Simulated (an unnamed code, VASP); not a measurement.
# CrBr2 in two plane-wave programs

One calculation is typed for both programs; each brings its own data sets and cutoff. How far apart do they land? The cell is taken from a series of runs on this material, whose earlier steps may have relaxed or scaled it; both programs get it as it stands.

Program: the unnamed code. Level of theory: plane waves, with VASP 6.6.1 beside it; single point at LDA and single point at r2SCAN. Results are calculated unless marked as measured.

## 1. The starting structure

The cell holds 3 atoms: 2 Br and 1 Cr. Its edges and angles: a = 4.168 Å, b = 4.168 Å, c = 18.016 Å, α = 90.0°, β = 90.0°, γ = 52.1°. It derives from CrBr2. As first built, before any earlier steps moved the atoms: kind sheets cut from a layered crystal; sheets 1. Vacuum lies along c.

## 2. The unnamed code: single point, LDA

The unnamed code runs on its default PAW (the set named soft_2) files.

A single point gives forces, pressure and levels at one fixed geometry, so differences don't come from the geometry; what else differs is listed under the comparison.

File input.yaml:

```yaml
crystal:
  lattice:
    - [4.168369985, 0.0, 0.0]
    - [2.559701645, 3.289868663, 0.0]
    - [0.0, 0.0, 18.0160793074]
  atoms:
    - { symbol: Br, position: [0.526088112, 0.526088112, 0.583705207] }
    - { symbol: Br, position: [0.279810087, 0.279810087, 0.416294793] }
    - { symbol: Cr, position: [0.902949099, 0.902949099, 0.5], spin: 3.0 }
hamiltonian:
  xc: lda
  pseudopotentials: { kind: paw }
magnetization:
  spin_polarized: true
kpoints:
  mp_grid: { grid: [8, 8, 1] }
scf:
  occupations: { method: gaussian, width: 0.05 }
  n_extra_bands: 7
efield:
  axis: 3
  dipole_correction: true
  ramp_width: 0.04
output:
  forces: true
  eigenvalues: true
```

On the command line:

```bash
> dft run input.yaml --threads 2 --pin off --max-ram 4608MiB --backend cpu --events-out ev --progress --plain --runs-dir out
```

Numbers of over 12 decimals in the logs are rounded to 6 here.

What it wrote:

```text
scf.n_extra_bands = 7 over 14 filled bands (N_el = 28.0): the run solves 21 bands
Engine: dft, x86_64-unknown-linux-gnu
Pseudopotentials: kind: paw
Pseudopotential: Br, paw, valence charge 7, recommended cutoff 420 eV (normal), Br.paw
Pseudopotential: Cr, paw, valence charge 14, recommended cutoff 420 eV (normal), Cr.paw
Functional definition: SPW92
  exchange = slater_x
  correlation = pw_c
Crystal: 3 atoms, lattice volume = 247.062 Å³
Basis set: ecut = 420 eV, 4799 PW (Γ)
Bands: 21, of which v1, the nominal top of the filled ones, is band 14 counted from 1 (13 counted from 0)
Symmetry: 2 space group operations
k-points: 21 of 64 (time reversal used)
Non-local potential: Br, projectors of the file, l = 0: 2, l = 1: 2, l = 2: 2
Non-local potential: Cr, projectors of the file, l = 0: 3, l = 1: 2, l = 2: 3, l = 3: 1
PAW form: soft (Blöchl's): semilocal exchange-correlation on the pseudo side does not see the compensation charge
PAW frozen core: Br, regenerated for the run's functional, and the local potential with it (the file was generated under x = pbe(κ = 0.804, μ = 0.219515), c = pbe(β = 0.066725))
PAW frozen core: Cr, regenerated for the run's functional, and the local potential with it (the file was generated under x = pbe(κ = 0.804, μ = 0.219515), c = pbe(β = 0.066725))
PAW one-centre angular grid: Br, 110 points (default); XC on 64 Gauss nodes
PAW one-centre angular grid: Cr, 590 points (default); XC on 64 Gauss nodes
Initial density: superposition of atomic densities (neutral atoms: chi_scale 0, normalization atom)
Starting moments: Σ|m| = 3 μB on 1 of 3 sites
Initial wavefunctions: pseudopotential atomic-orbital guess
Functional: x = slater, c = lda
SCF iter   1: F=—  HF=-8712.159949 eV  |F-HF|=—  |Δ(HF+E_count)|=         —  Δρ=3.10e-2 (↑1.65e-2 ↓3.10e-2)  dr2=2.57e0  dr2_m=8.77e-1  M=4.000 μB ∫|m|=4.068 μB  β_m=0.90  ethr=3.10e-3  p=0.000 e·Å  D=2.94e-14 V/Å  ΔV_dip=-0.00 eV  dr2_dipole=1.92e-9  V_vac-E_F(+/−)=4.71/4.71 eV  ⟨swp⟩=8.7  Hψ=5481  notcnv=0
Mixer restart at iter 1: flushing history
efield: sawtooth ramp at fractional position 0.9800 (placed from the atoms, in the widest stretch of the axis that holds none; the zero of the levels goes with the place), width 0.0400; the density the first Hamiltonian is built on has a dipole p = 0.000 e·Å; the dipole correction subtracts the counter field D = 2.94e-14 V/Å, which shifts the + side's vacuum level by -0.00 eV against the − side's; the planar-averaged density in the ramp window peaks in size at 3.2e-6 e/Å³
preconditioner: auto → Resta (q_TF=auto, 1.898 Å⁻¹)  ε∞=2.2  [insulator: Δε(μ)=0.175 eV  Ē_g=9.806 eV  σ=0.050 eV  W_gap=0.98  n_scr=20 (ndim 8)  ℏωp=10.6 eV  f_vac=0.635  D(μ)=0.03/eV (n_scr^D=0)  ε∞_Penn≈2.2  vacuum switching on, ρ_ref=7.0e-3 e/Å³]
spin=Collinear: Resta preconditioning applied to the charge; magnetization (m = ρ↑ − ρ↓) channel mixes plain (no charge-response kernel on spin).
SCF iter   2: F=—  HF=-8711.902066 eV  |F-HF|=—  |Δ(HF+E_count)|=   2.58e-1  Δρ=9.62e-3 (↑9.25e-3 ↓9.62e-3)  dr2=2.12e-1  dr2_m=1.33e-1  M=4.000 μB ∫|m|=4.168 μB  β_m=1.00  ethr=3.10e-3  p=0.000 e·Å  D=7.15e-6 V/Å  ΔV_dip=-0.00 eV  dr2_dipole=1.31e-9  V_vac-E_F(+/−)=5.37/5.37 eV  ⟨swp⟩=3.1  Hψ=2142  notcnv=0  defer=88  κ⁻¹=1.0e0(r=1)
density mixer auto → broyden: gapped, with many states about μ (density of states about μ 0.59 of a free-electron gas's, 20 screened modes)
SCF iter   3: F=—  HF=-8711.724314 eV  |F-HF|=—  |Δ(HF+E_count)|=   1.78e-1  Δρ=3.48e-3 (↑3.33e-3 ↓3.48e-3)  dr2=5.81e-2  dr2_m=2.17e-4  M=4.000 μB ∫|m|=4.191 μB  β_m=1.00  ethr=7.56e-4  p=0.000 e·Å  D=1.05e-8 V/Å  ΔV_dip=-0.00 eV  dr2_dipole=3.17e-10  V_vac-E_F(+/−)=5.27/5.27 eV  ⟨swp⟩=2.0  Hψ=1303  notcnv=0  defer=91  κ⁻¹=4.8e-2(r=2)
SCF iter   4: F=—  HF=-8711.708702 eV  |F-HF|=—  |Δ(HF+E_count)|=   1.56e-2  Δρ=2.05e-3 (↑2.05e-3 ↓2.03e-3)  dr2=1.94e-2  dr2_m=3.72e-5  M=4.000 μB ∫|m|=4.191 μB  β_m=1.00  ethr=2.08e-4  p=0.000 e·Å  D=4.51e-6 V/Å  ΔV_dip=-0.00 eV  dr2_dipole=3.78e-10  V_vac-E_F(+/−)=5.14/5.14 eV  ⟨swp⟩=2.4  Hψ=1578  notcnv=0  defer=95  κ⁻¹=4.5e-3(r=3)
SCF iter   5: F=—  HF=-8711.705280 eV  |F-HF|=—  |Δ(HF+E_count)|=   3.42e-3  Δρ=4.79e-4 (↑4.79e-4 ↓4.71e-4)  dr2=1.06e-3  dr2_m=9.10e-6  M=4.000 μB ∫|m|=4.191 μB  β_m=1.00  ethr=6.93e-5  p=-0.000 e·Å  D=-1.83e-6 V/Å  ΔV_dip=0.00 eV  dr2_dipole=1.31e-10  V_vac-E_F(+/−)=5.02/5.02 eV  ⟨swp⟩=2.0  Hψ=1636  notcnv=0  defer=95  κ⁻¹=1.2e-4(r=4)
SCF iter   6: F=—  HF=-8711.705920 eV  |F-HF|=—  |Δ(HF+E_count)|=   6.39e-4  Δρ=1.20e-4 (↑1.20e-4 ↓1.07e-4)  dr2=7.64e-5  dr2_m=3.07e-6  M=4.000 μB ∫|m|=4.190 μB  β_m=1.00  ethr=3.77e-6  p=0.000 e·Å  D=2.22e-6 V/Å  ΔV_dip=-0.00 eV  dr2_dipole=1.24e-10  V_vac-E_F(+/−)=5.02/5.02 eV  ⟨swp⟩=2.1  Hψ=1595  notcnv=0  defer=95  κ⁻¹=1.1e-5(r=5)
SCF iter   7: F=—  HF=-8711.705962 eV  |F-HF|=—  |Δ(HF+E_count)|=   4.28e-5  Δρ=4.92e-5 (↑4.92e-5 ↓4.61e-5)  dr2=1.52e-5  dr2_m=1.03e-7  M=4.000 μB ∫|m|=4.190 μB  β_m=1.00  ethr=2.73e-7  p=-0.000 e·Å  D=-8.08e-8 V/Å  ΔV_dip=0.00 eV  dr2_dipole=1.97e-14  V_vac-E_F(+/−)=5.02/5.02 eV  ⟨swp⟩=2.4  Hψ=1391  notcnv=0  defer=95  κ⁻¹=2.5e-6(r=6)
SCF iter   8: F=—  HF=-8711.705955 eV  |F-HF|=—  |Δ(HF+E_count)|=   7.27e-6  Δρ=2.32e-5 (↑2.32e-5 ↓1.95e-5)  dr2=3.45e-6  dr2_m=7.41e-8  M=4.000 μB ∫|m|=4.190 μB  β_m=1.00  ethr=5.44e-8  p=-0.000 e·Å  D=-3.02e-7 V/Å  ΔV_dip=0.00 eV  dr2_dipole=2.25e-12  V_vac-E_F(+/−)=5.01/5.01 eV  ⟨swp⟩=1.5  Hψ=1197  notcnv=0  defer=95  κ⁻¹=7.5e-7(r=7)
SCF iter   9: F=—  HF=-8711.705954 eV  |F-HF|=—  |Δ(HF+E_count)|=   1.21e-6  Δρ=7.75e-6 (↑7.75e-6 ↓5.56e-6)  dr2=3.09e-7  dr2_m=2.37e-8  M=4.000 μB ∫|m|=4.190 μB  β_m=1.00  ethr=1.23e-8  p=-0.000 e·Å  D=-2.38e-8 V/Å  ΔV_dip=0.00 eV  dr2_dipole=2.38e-15  V_vac-E_F(+/−)=5.01/5.01 eV  ⟨swp⟩=2.1  Hψ=1345  notcnv=0  defer=95  κ⁻¹=2.4e-8(r=8)
SCF iter  10: F=—  HF=-8711.705954 eV  |F-HF|=—  |Δ(HF+E_count)|=   2.16e-7  Δρ=3.06e-6 (↑3.06e-6 ↓2.45e-6)  dr2=5.15e-8  dr2_m=1.20e-9  M=4.000 μB ∫|m|=4.190 μB  β_m=1.00  ethr=1.10e-9  p=0.000 e·Å  D=1.26e-8 V/Å  ΔV_dip=-0.00 eV  dr2_dipole=7.65e-16  V_vac-E_F(+/−)=5.01/5.01 eV  ⟨swp⟩=2.5  Hψ=1449  notcnv=0  defer=95  κ⁻¹=5.3e-8(r=8)
SCF iter  11: F=—  HF=-8711.705954 eV  |F-HF|=—  |Δ(HF+E_count)|=   5.86e-8  Δρ=1.47e-6 (↑1.47e-6 ↓1.14e-6)  dr2=1.36e-8  dr2_m=3.32e-10  M=4.000 μB ∫|m|=4.190 μB  β_m=1.00  ethr=1.84e-10  p=0.000 e·Å  D=2.40e-8 V/Å  ΔV_dip=-0.00 eV  dr2_dipole=2.15e-15  V_vac-E_F(+/−)=5.01/5.01 eV  ⟨swp⟩=2.0  Hψ=1369  notcnv=0  defer=95  κ⁻¹=2.6e-7(r=8)
iter 12 did not close the SCF: its close was put off for the exchange–correlation potential of the local minority spin (scf_convergence_deferred on its scf_iter line)
SCF iter  12: F=-8711.705954 eV  HF=-8711.705954 eV  |F-HF|=2.24e-10  |Δ(HF+E_count)|=   1.11e-8  Δρ=3.28e-7 (↑2.05e-7 ↓3.28e-7)  dr2=9.56e-10  dr2_m=3.48e-11  M=4.000 μB ∫|m|=4.190 μB  β_m=1.00  ethr=4.84e-11  p=0.000 e·Å  D=1.49e-8 V/Å  ΔV_dip=-0.00 eV  dr2_dipole=7.13e-17  V_vac-E_F(+/−)=5.01/5.01 eV  ⟨swp⟩=8.3  Hψ=3933  notcnv=0  κ⁻¹=3.9e-8(r=8)
iter 13 met the thresholds in force, and the SCF goes on: an eigenvalue changes by 1.76 meV, over its tolerance of 1.00 meV (output.eigenvalues, Limitations)
SCF iter  13: F=-8711.705954 eV  HF=-8711.705954 eV  |F-HF|=3.46e-11  |Δ(HF+E_count)|=   1.46e-8  Δρ=1.58e-7 (↑1.58e-7 ↓1.51e-7)  dr2=2.94e-10  dr2_m=8.41e-13  M=4.000 μB ∫|m|=4.190 μB  β_m=1.00  ethr=3.42e-12  p=0.000 e·Å  D=1.12e-8 V/Å  ΔV_dip=-0.00 eV  dr2_dipole=9.37e-18  V_vac-E_F(+/−)=5.01/5.01 eV  ⟨swp⟩=1.9  Hψ=2591  notcnv=0  κ⁻¹=1.2e-7(r=8)
SCF iter  14: F=-8711.705954 eV  HF=-8711.705954 eV  |F-HF|=1.64e-11  |Δ(HF+E_count)|=  6.37e-11  Δρ=7.71e-8 (↑7.71e-8 ↓7.66e-8)  dr2=5.48e-11  dr2_m=7.71e-13  M=4.000 μB ∫|m|=4.190 μB  ethr=1.05e-12  p=0.000 e·Å  D=8.46e-9 V/Å  ΔV_dip=-0.00 eV  dr2_dipole=3.19e-17  V_vac-E_F(+/−)=5.01/5.01 eV  ⟨swp⟩=1.0  Hψ=2069  notcnv=0
SCF 1 converged in 14 iterations: F = -8711.705954 eV  dr2 = 5.48e-11
  greatest PAW one-centre occupation: 1.000 electrons in one spin orbital (limit 2), on the Cr atom at site 2 (counted from 0), in its partial waves of l = 0
this state was not tested for a lower state beside it, because the mixer in use, unlike msr1, does not test its closes by its own steps (another_mixer; see scf.mixing.algorithm and scf.lower_state_search)
SCF converged after 14 iterations
an eigenvalue changed by more than its tolerance at an iteration that met the thresholds in force, so the SCF went on 1 time: the last check found none over its tolerance
Magnetization: 4.0000 μB (16.0000 up, 12.0000 down)
Absolute magnetization: 4.1863 μB (∫|ρ↑−ρ↓|, with the PAW one-centre terms)
Spin contamination: 0.0373 ħ² per cell (⟨S²⟩ above its minimum at these occupations)
Per-site moments (μB) at R_I (Å): [(-0.013086, 1.049847), (-0.013086, 1.049847), (3.487119, 1.049847)]
Free energy (F): -8711.705954 eV
Harris-Foulkes:  -8711.705954 eV  (|F-HF|=1.64e-11)
Internal energy: -8711.705954 eV  (E = F + TS)
E sigma→0 (E₀):  -8711.705954 eV
Fermi energy:    -1.540542 eV
Dipole field:    D = 0.000000 V/Å  (p = 0.000000 e·Å, saw-weighted, corrected)
Work function:   Φ+ = 5.0095 eV   Φ− = 5.0095 eV
Levels:          The Fermi level and band energies are counted from a zero that moves with the ramp; work functions are not
--- Per-component energies (eV) ---
  E_band       = -551.741259
  E_kinetic    = 607.080898
  E_local      = -11785.643664  (includes V_loc(G=0)·N_el)
  E_nonlocal   = 233.583704
  E_hartree    = 5523.141525
  E_xc         = -656.663990
  E_vxc        = -381.896921  (∫ρ·V_xc dr)
  E_paw        = -5467.414346  (= ΣΔE_a)
  E_vpaw       = -271.147960  (= ΣTr[D̂ρ^β])
  E_aug_tail   = 0.000327  (compensation charges beyond the density's cutoff)
  E_efield     = 0.000000  (sawtooth field / dipole correction)
  E_vefield    = 0.000000  (∫n·V_field dr)
  E_ewald      = 2833.431445
  E_core_change = 0.778147  (= ΣΔE_core)
  E_smearing   = -0.000000  (= −TS)
  E_closure    = 0.000000  (closes the sum)
  Σ components = -8711.705954   (vs F -8711.705954, Δ=0.00e0)
--- Forces (eV/Å), atoms counted from 1 ---
  atom   1  Br    -0.16379626    -0.08009252    -0.63155814
  atom   2  Br     0.16379693     0.08009285     0.63155939
  atom   3  Cr    -0.00000685    -0.00000335     0.00000001
  max |Σ_I F_I| component: 6.18e-6 eV/Å
--- Band table (eV; the first three rows and the last of 42) ---
  k-point 0 ↑: bands = [... 10 lower, -4.2250, -4.2101, -3.1760, -2.7777, -2.6676, -1.8284, -0.8489, 0.9824, ... 3 higher]
  k-point 1 ↑: bands = [... 10 lower, -4.5230, -4.4267, -2.9091, -2.7480, -2.5395, -1.9364, -1.1494, 1.5089, ... 3 higher]
  k-point 2 ↑: bands = [... 10 lower, -4.8198, -4.5945, -2.7932, -2.6760, -2.4101, -2.0347, -1.2995, 2.3989, ... 3 higher]
  k-point 20 ↓: bands = [... 10 lower, -4.8074, -4.5475, -0.6169, 0.6263, 0.8102, 0.9289, 1.2011, 3.1307, ... 3 higher]
```

Run time: 15 s. Hardware: 2 threads of Intel Xeon Platinum 8375C at 2.90GHz (Ice Lake), shared host; peak memory 0.63 GiB.

(Part 1 of 2 ends here.)

[Lines on the potential files, build, host, timing and source positions are cut from VASP's logs without a mark.]

[Logs are printed without paths, hosts, clocks, repeated set-up lines and the standing remarks that a program may print on its own settings, such as how far it seeks lower states.]

[Hosts, paths, dates, database ids (printed as entryN), source tags and the programs' standing remarks are cut or masked in the printed files.]
